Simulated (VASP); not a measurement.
# KNaICl (P4/mmm) in VASP: a series of runs, part 2 of 2

VASP 6.6.1.

### Step 4. Single point, PBEsol (strain +0.000 along x and y, -0.030 along z)

INCAR reads:

```
PREC     = Accurate       # precision mode
ENCUT    = 520            # plane-wave cutoff, eV
EDIFF    = 1E-7           # SCF threshold, eV
ISMEAR   = 0              # smearing method
SIGMA    = 0.05           # smearing width, eV
LREAL    = F              # projectors in reciprocal space
LASPH    = T              # aspherical terms in the spheres
NELM     = 100            # most SCF steps
ALGO     = Normal         # electronic algorithm
ISIF     = 2              # what is computed and relaxed
LWAVE    = F              # write WAVECAR
LCHARG   = F              # write CHGCAR
GGA      = PS             # functional
NBANDS   = 23             # bands
```

KPOINTS reads:

```
regular mesh
0
Gamma
  6 6 4
```

POSCAR reads:

```
KNaICl
1.0
    4.5104000000      0.0000000000      0.0000000000
    0.0000000000      4.5104000000      0.0000000000
    0.0000000000      0.0000000000      6.6144920800
K Na I Cl
1 1 1 1
Direct
    0.5000000000      0.5000000000      0.5000000000
    0.0000000000      0.0000000000      0.0000000000
    0.5000000000      0.5000000000      0.0000000000
    0.0000000000      0.0000000000      0.5000000000
```

Potentials or basis: VASP PAW PBE potentials, release 64 (K_sv, Na_pv, I, Cl).

The run is started by

```sh
cat potpaw_PBE.64/K_sv/POTCAR potpaw_PBE.64/Na_pv/POTCAR potpaw_PBE.64/I/POTCAR potpaw_PBE.64/Cl/POTCAR > POTCAR
mpirun -np 1 vasp_std > vasp.out
```

OUTCAR:

```text
PREC = Accurate
   ENCUT = 520
   EDIFF = 1E-7
   ISMEAR = 0
   LREAL = F
   LASPH = T
   NELM = 100
   ISIF = 2
   GGA = PS

 ion  position               nearest neighbor table
   1  0.500  0.500  0.500-   4 3.19   4 3.19   4 3.19   4 3.19   3 3.31   3 3.31
   2  0.000  0.000  0.000-
   3  0.500  0.500  0.000-   1 3.31   1 3.31
   4  0.000  0.000  0.500-   1 3.19   1 3.19   1 3.19   1 3.19

  LATTYP: Found a simple tetragonal cell.
 ALAT       =     4.5104000000
 C/A-ratio  =     1.4664978893

  Lattice vectors:

 A1 = (   4.5104000000,   0.0000000000,   0.0000000000)
 A2 = (   0.0000000000,   4.5104000000,   0.0000000000)
 A3 = (   0.0000000000,   0.0000000000,   6.6144920800)

Analysis of symmetry for initial positions (statically):
=====================================================================
 Subroutine PRICEL returns:
 Original cell was already a primitive cell.

 Routine SETGRP: Setting up the symmetry group for a
 simple tetragonal supercell.

 Subroutine GETGRP returns: Found 16 space group operations
[... 168 lines left out ...]
  energy without entropy =      -12.50894122  energy(sigma->0) =      -12.50894122

 E-fermi :  -0.4550     XC(G=0):  -7.6358

 val. band max:       -0.6879342772   @ k =   0.5000   0.0000   0.0000
 cond. band min:       3.2673600005   @ k =   0.0000   0.0000   0.0000
 fundamental gap:      3.9552942777
 Fermi energy:        -0.4550499688

 k-point     1 :       0.0000    0.0000    0.0000
  band No.  band energies     occupation
      1     -28.2041      2.00000
      2     -22.7229      2.00000
      3     -22.7229      2.00000
      4     -22.7138      2.00000
      5     -12.9594      2.00000
      6     -11.8777      2.00000
[... 613 lines left out ...]
     22       8.5887      0.00000
     23       8.9899      0.00000

 [... further k-points ...]

------------------------ aborting loop because EDIFF is reached ----------------------------------------

  FORCE on cell =-STRESS in cart. coord.  units (eV):
  Direction    XX          YY          ZZ          XY          YZ          ZX
  --------------------------------------------------------------------------------------
  -------------------------------------------------------------------------------------
  Total       -0.6230517     -0.6230517      0.1326946      0.0000000      0.0000000      0.0000000
  in kB       -7.4183619     -7.4183619      1.5799282      0.0000000      0.0000000      0.0000000
  external PRESSURE =      -4.4189319 kB  Pullay stress =       0.0000000 kB

 VOLUME and BASIS-vectors are now :
 -----------------------------------------------------------------------------
  energy-cutoff  :      520.00
  volume of cell :      134.56
      direct lattice vectors                 reciprocal lattice vectors
     4.510400000  0.000000000  0.000000000     0.221709826  0.000000000  0.000000000
     0.000000000  4.510400000  0.000000000     0.000000000  0.221709826  0.000000000
     0.000000000  0.000000000  6.614492080     0.000000000  0.000000000  0.151183188

 POSITION                                       TOTAL-FORCE (eV/Angst)
 -----------------------------------------------------------------------------------
      2.25520      2.25520      3.30725         0.000000      0.000000      0.000000
      0.00000      0.00000      0.00000         0.000000      0.000000      0.000000
      2.25520      2.25520      0.00000         0.000000      0.000000      0.000000
      0.00000      0.00000      3.30725         0.000000      0.000000      0.000000
 -----------------------------------------------------------------------------------
    total drift:                                0.000000      0.000000      0.000000

  FREE ENERGIE OF THE ION-ELECTRON SYSTEM (eV)
  ---------------------------------------------------
  free  energy   TOTEN  =       -12.5089412209 eV

  energy  without entropy=      -12.5089412209  energy(sigma->0) =      -12.50894122
```

stdout:

```text
POSCAR found type information on POSCAR K NaI Cl
 POSCAR found :  4 types and       4 ions
 scaLAPACK will be used
 -----------------------------------------------------------------------------
|                                                                             |
|                                                                             |
|     You enforced a specific xc type in the INCAR file but a different       |
|     I HOPE YOU KNOW WHAT YOU ARE DOING!                                     |
|                                                                             |
 -----------------------------------------------------------------------------

 LDA part: xc-table for (Slater+PW92), standard interpolation
 POSCAR, INCAR and KPOINTS ok, starting setup
 FFT: planning ... GRIDC
 FFT: planning ... GRID_SOFT
 FFT: planning ... GRID
 WAVECAR not read
 entering main loop
```

It took 2.5 min on 1 thread of Intel Xeon 8259CL, shared host; peak memory 0.3 GiB.

What came out:

```yaml
Free_energy: -12.5089 eV
Pressure: -0.4 GPa
Band_gap_on_the_k_mesh: 3.96 eV (least direct gap 3.97 eV)
```

Stress tensor (GPa, compression positive):
```
-0.74  0.00  0.00
 0.00 -0.74  0.00
 0.00  0.00  0.16
```

Caveat: the cell differs from its parent crystal (strain +0.000 along x and y, -0.030 along z); the PAW data sets were made with another functional, which shifts forces and pressure a little; spin-orbit coupling is left out, which moves the levels of the heavy elements.

### Step 5. Summary

```tsv
cell	gap on the mesh (eV)	pressure (GPa)
a = 4.375, b = 4.375, c = 6.819 Å, 4 atoms	4.03	0.2
a = 4.375, b = 4.375, c = 7.024 Å, 4 atoms	3.97	-0.1
a = 4.510, b = 4.510, c = 6.614 Å, 4 atoms	3.96	-0.4
```

Alike in all rows: task single point; level PBEsol; potentials or basis VASP PAW PBE potentials, release 64 (K_sv, Na_pv, I, Cl); no spin polarisation; k mesh 6 × 6 × 4; cutoff (eV) 520; smearing gaussian 0.05 eV.

Caveats: the PAW data sets were made with another functional, which shifts forces and pressure a little; spin-orbit coupling is left out, which moves the levels of the heavy elements.

Total energies depend on the potentials used, so only differences within one code and one set of settings carry meaning.
